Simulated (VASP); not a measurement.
# HfOs (Pm-3m) in VASP: single point with r2SCAN

Aim: the single point of HfOs with r2SCAN.

Everything below comes from runs of VASP 6.6.1. Logs are shortened: lines on timing, memory, paths and dates and some standing lists are left out, and cuts for length are marked.

**1. The cell of the first run**

Symmetry: Pm-3m, No. 221, cubic system. Conventional cell: a = 3.244 Å, b = 3.244 Å, c = 3.244 Å, α = 90.00°, β = 90.00°, γ = 90.00°. Hf (site symmetry m-3m) has 8 Os at 2.81 Å and 6 Hf at 3.24 Å within 3.7 Å. Os (site symmetry m-3m) has 8 Hf at 2.81 Å and 6 Os at 3.24 Å within 3.7 Å.

**2. Single point, r2SCAN**

File POSCAR:

```
HfOs
1.0
    3.2443131127      0.0000000000      0.0000000000
    0.0000000000      3.2443131127      0.0000000000
    0.0000000000      0.0000000000      3.2443131127
Hf Os
1 1
Direct
    0.5000000000      0.5000000000      0.5000000000
    0.0000000000      0.0000000000      0.0000000000
```

File INCAR.step1:

```
PREC = Accurate
ENCUT = 520
ISMEAR = 0
SIGMA = 0.1
LREAL = False
LASPH = True
NELM = 80
NBANDS = 16
GGA = PE
ALGO = Normal
EDIFF = 1E-4
LWAVE = True
LCHARG = False
```

File INCAR.step2:

```
PREC = Accurate
ENCUT = 520
EDIFF = 1E-6
ISMEAR = 0
SIGMA = 0.1
LREAL = False
LASPH = True
NELM = 80
ALGO = Normal
ISIF = 2
LWAVE = False
LCHARG = False
METAGGA = R2SCAN
LMIXTAU = True
NBANDS = 16
ISTART = 1
```

File KPOINTS:

```
regular mesh
0
Gamma
  14 14 14
```

Potentials or basis: VASP PAW PBE potentials, release 64 (Hf_pv, Os).

Launch:

```
> cat potpaw_PBE.64/Hf_pv/POTCAR potpaw_PBE.64/Os/POTCAR > POTCAR
> cp INCAR.step1 INCAR
> mpirun -np 1 vasp_std > vasp.out
> cp INCAR.step2 INCAR
> mpirun -np 1 vasp_std > vasp.out
```

OUTCAR:

```text
PREC = Accurate
   ENCUT = 520
   EDIFF = 1E-6
   ISMEAR = 0
   LREAL = False
   LASPH = True
   NELM = 80
   ISIF = 2
   METAGGA = R2SCAN
   ISTART = 1

 ion  position               nearest neighbor table
   1  0.500  0.500  0.500-   2 2.81   2 2.81   2 2.81   2 2.81   2 2.81   2 2.81   2 2.81   2 2.81

   2  0.000  0.000  0.000-   1 2.81   1 2.81   1 2.81   1 2.81   1 2.81   1 2.81   1 2.81   1 2.81

  LATTYP: Found a simple cubic cell.
 ALAT       =     3.2443131127

  Lattice vectors:

 A1 = (   3.2443131127,   0.0000000000,   0.0000000000)
 A2 = (   0.0000000000,   3.2443131127,   0.0000000000)
 A3 = (   0.0000000000,   0.0000000000,   3.2443131127)

Analysis of symmetry for initial positions (statically):
=====================================================================
 Subroutine PRICEL returns:
 Original cell was already a primitive cell.

 Routine SETGRP: Setting up the symmetry group for a
 simple cubic supercell.

 Subroutine GETGRP returns: Found 48 space group operations
 (whereof 48 operations were pure point group operations)
 out of a pool of 48 trial point group operations.

The static configuration has the point symmetry O_h .

Analysis of symmetry for dynamics (positions and initial velocities):
=====================================================================
 Subroutine PRICEL returns:
 Original cell was already a primitive cell.

 Routine SETGRP: Setting up the symmetry group for a
 simple cubic supercell.

 Subroutine GETGRP returns: Found 48 space group operations
 (whereof 48 operations were pure point group operations)
 out of a pool of 48 trial point group operations.

The dynamic configuration has the point symmetry O_h .

 Subroutine INISYM returns: Found 48 space group operations
 (whereof 48 operations are pure point group operations),
 and found     1 'primitive' translations

----------------------------------------------------------------------------------------

                                     Primitive cell

  volume of cell :      34.1482

  direct lattice vectors                    reciprocal lattice vectors
     3.244313113  0.000000000  0.000000000     0.308231655  0.000000000  0.000000000
     0.000000000  3.244313113  0.000000000     0.000000000  0.308231655  0.000000000
     0.000000000  0.000000000  3.244313113     0.000000000  0.000000000  0.308231655

[... 75 lines left out ...]
   ISTART =      1    job   : 0-new  1-cont  2-samecut
   ICHARG =      0    charge: 1-file 2-atom 10-const
   ISPIN  =      1    spin polarized calculation?
   LNONCOLLINEAR =      F non collinear calculations
   LSORBIT =      F    spin-orbit coupling
   LASPH  =      T    aspherical Exc in radial PAW
   ENCUT  =  520.0 eV  38.22 Ry    6.18 a.u.   6.03  6.03  6.03*2*pi/ulx,y,z
   NELM   =     80;   NELMIN=  2; NELMDL=  0     # of ELM steps
   EDIFF  = 0.1E-05   stopping-criterion for ELM
   LREAL  =      F    real-space projection
   EDIFFG = 0.1E-04   stopping-criterion for IOM
   NSW    =      0    number of steps for IOM
   IBRION =     -1    ionic relax: 0-MD 1-quasi-New 2-CG
   NFREE  =      0    steps in history (QN), initial steepest desc. (CG)
   ISIF   =      2    stress and relaxation
   ISYM   =      2    0-nonsym 1-usesym 2-fastsym
   POTIM  = 0.5000    time-step for ionic-motion
   TEBEG  =    0.0;   TEEND  =   0.0 temperature during run
   PSTRESS=    0.0 pullay stress
   NELECT =      18.0000    total number of electrons
   NUPDOWN=      -1.0000    fix difference up-down
   EMIN   =  10.00;   EMAX   =-10.00  energy-range for DOS
   EFERMI =   0.00;   METHOD = LEGACY
   ISMEAR =     0;   SIGMA  =   0.10  broadening in eV -4-tet -1-fermi 0-gaus
   EFERMI_NEDOS =   21; number of points for ismear=-14 and -15
   IALGO  =     38    algorithm
   IMIX   =      4    mixing-type and parameters
     AMIX     =   0.40;   BMIX     =  1.00
     AMIX_MAG =   1.60;   BMIX_MAG =  1.00
  volume/ion in A,a.u.               =      17.07       115.22
  Fermi-wavevector in a.u.,A,eV,Ry     =   1.322441  2.499051 23.794544  1.748850
  Thomas-Fermi vector in A             =   2.452122
   LORBIT       =      0    0 simple, 1 ext, 2 COOP (PROOUT), +10 PAW based schemes
   METAGGA = R2SCAN    functional components
   LHFCALC =     F    Hartree Fock is set to
   AEXX    =    0.0000 exact exchange contribution
   IVDW    =     0    specifies the selected vdW correction
   LEPSILON=     F    determine dielectric tensor
   LRPA    =     F    only Hartree local field effects (RPA)
 non-spin polarized calculation
 Gauss-broadening in eV      SIGMA  =   0.10
  energy-cutoff  :      520.00
  volume of cell :       34.15
 maximum number of plane-waves:       939
   NGX = 13   NGY = 13   NGZ = 13

 number of electron      18.0000003 magnetization

 Free energy of the ion-electron system (eV)
  ---------------------------------------------------
  ext. energy  EPLUGINS =         0.00000000
  ---------------------------------------------------
  free energy    TOTEN  =       -99.83010252 eV

  energy without entropy =      -99.82928887  energy(sigma->0) =      -99.82969570

 E-fermi :   6.8936     XC(G=0): -13.8122

 val. band max:        6.7814253872   @ k =   0.5000   0.4286   0.1429
 cond. band min:       6.9195819554   @ k =   0.4286   0.0714   0.0714
 fundamental gap:      0.1381565682
 Fermi energy:         6.8935802299

 k-point     1 :       0.0000    0.0000    0.0000
  band No.  band energies     occupation
      1     -24.6241      2.00000
      2     -24.6241      2.00000
      3     -24.6241      2.00000
      4      -2.4955      2.00000
      5       1.4999      2.00000
      6       1.4999      2.00000
[... 433 lines left out ...]
      3     -24.5963      2.00000
      4       0.5458      2.00000
      5       2.3346      2.00000
      6       3.6680      2.00000
[... 8 lines left out ...]
     15      13.6682      0.00000
     16      18.8035      0.00000

 [... further k-points ...]
[... 5 lines left out ...]
  --------------------------------------------------------------------------------------
  -------------------------------------------------------------------------------------
  Total       -0.2527015     -0.2527015     -0.2527015      0.0000000      0.0000000     -0.0000000
  in kB      -11.8563255    -11.8563255    -11.8563255      0.0000000      0.0000000     -0.0000000
  external PRESSURE =     -11.8563255 kB  Pullay stress =       0.0000000 kB

 VOLUME and BASIS-vectors are now :
 -----------------------------------------------------------------------------
  energy-cutoff  :      520.00
  volume of cell :       34.15
      direct lattice vectors                 reciprocal lattice vectors
     3.244313113  0.000000000  0.000000000     0.308231655  0.000000000  0.000000000
     0.000000000  3.244313113  0.000000000     0.000000000  0.308231655  0.000000000
     0.000000000  0.000000000  3.244313113     0.000000000  0.000000000  0.308231655

 POSITION                                       TOTAL-FORCE (eV/Angst)
 -----------------------------------------------------------------------------------
      1.62216      1.62216      1.62216         0.000000      0.000000      0.000000
      0.00000      0.00000      0.00000         0.000000      0.000000      0.000000
 -----------------------------------------------------------------------------------
    total drift:                                0.000000     -0.000000     -0.000000

  FREE ENERGIE OF THE ION-ELECTRON SYSTEM (eV)
  ---------------------------------------------------
  free  energy   TOTEN  =       -99.8301025236 eV

  energy  without entropy=      -99.8292888701  energy(sigma->0) =      -99.82969570
```

OSZICAR.step1:

```text
N       E                     dE             d eps       ncg     rms          rms(c)
DAV:   1     0.652233840598E+02    0.65223E+02   -0.95206E+03  4064   0.107E+03
DAV:   2    -0.205103906581E+02   -0.85734E+02   -0.77453E+02  4568   0.279E+02
DAV:   3    -0.234634193194E+02   -0.29530E+01   -0.29126E+01  4896   0.385E+01
DAV:   4    -0.234877636582E+02   -0.24344E-01   -0.24341E-01  4592   0.424E+00
DAV:   5    -0.234881055646E+02   -0.34191E-03   -0.34189E-03  5032   0.413E-01    0.682E+01
DAV:   6    -0.228337625126E+02    0.65434E+00   -0.87683E-01  5032   0.680E+00    0.371E+01
DAV:   7    -0.226871374317E+02    0.14663E+00   -0.88522E-01  4848   0.649E+00    0.121E+01
DAV:   8    -0.225950725653E+02    0.92065E-01   -0.30211E-01  5224   0.426E+00    0.171E+00
DAV:   9    -0.225904458869E+02    0.46267E-02   -0.28430E-02  4752   0.130E+00    0.902E-01
DAV:  10    -0.225903488598E+02    0.97027E-04   -0.52005E-04  4920   0.178E-01
   1 F= -.22590349E+02 E0= -.22589838E+02  d E =-.102239E-02
```

Run time: 3.4 min. Hardware: 1 thread of Oxide Virtual Turin-like, shared host; peak memory 0.17 GiB.

What came out:

```
Free energy            : -99.8301 eV
Pressure               : -1.2 GPa
Band gap on the k mesh : zero (bands 9 and 10 overlap by 1.48 eV)
```

Levels at points of the mesh, in eV from the Fermi level:
```csv
k point,band 5,band 6,band 7,band 8,band 9,band 10,band 11,band 12,band 13,band 14
"(0.00, 0.00, 0.00)",-5.39,-5.39,-1.66,-1.66,-1.66,2.85,2.85,6.33,6.33,6.33
"(0.50, 0.00, 0.00)",-4.60,-3.58,-1.93,-1.93,-0.77,-0.75,1.27,1.54,1.54,4.43
"(0.50, 0.50, 0.00)",-5.78,-3.49,-3.49,0.73,0.73,0.76,0.91,3.55,6.46,6.62
"(0.50, 0.50, 0.50)",-3.45,-3.45,-2.09,-2.09,-2.09,0.87,0.87,4.55,6.69,6.69
```

Caveat: the PAW data sets were made with another functional, which shifts forces and pressure a little; spin-orbit coupling is left out, which moves the levels of the heavy elements.

The gap in the log of VASP goes by the Fermi energy; the results here count the filled bands.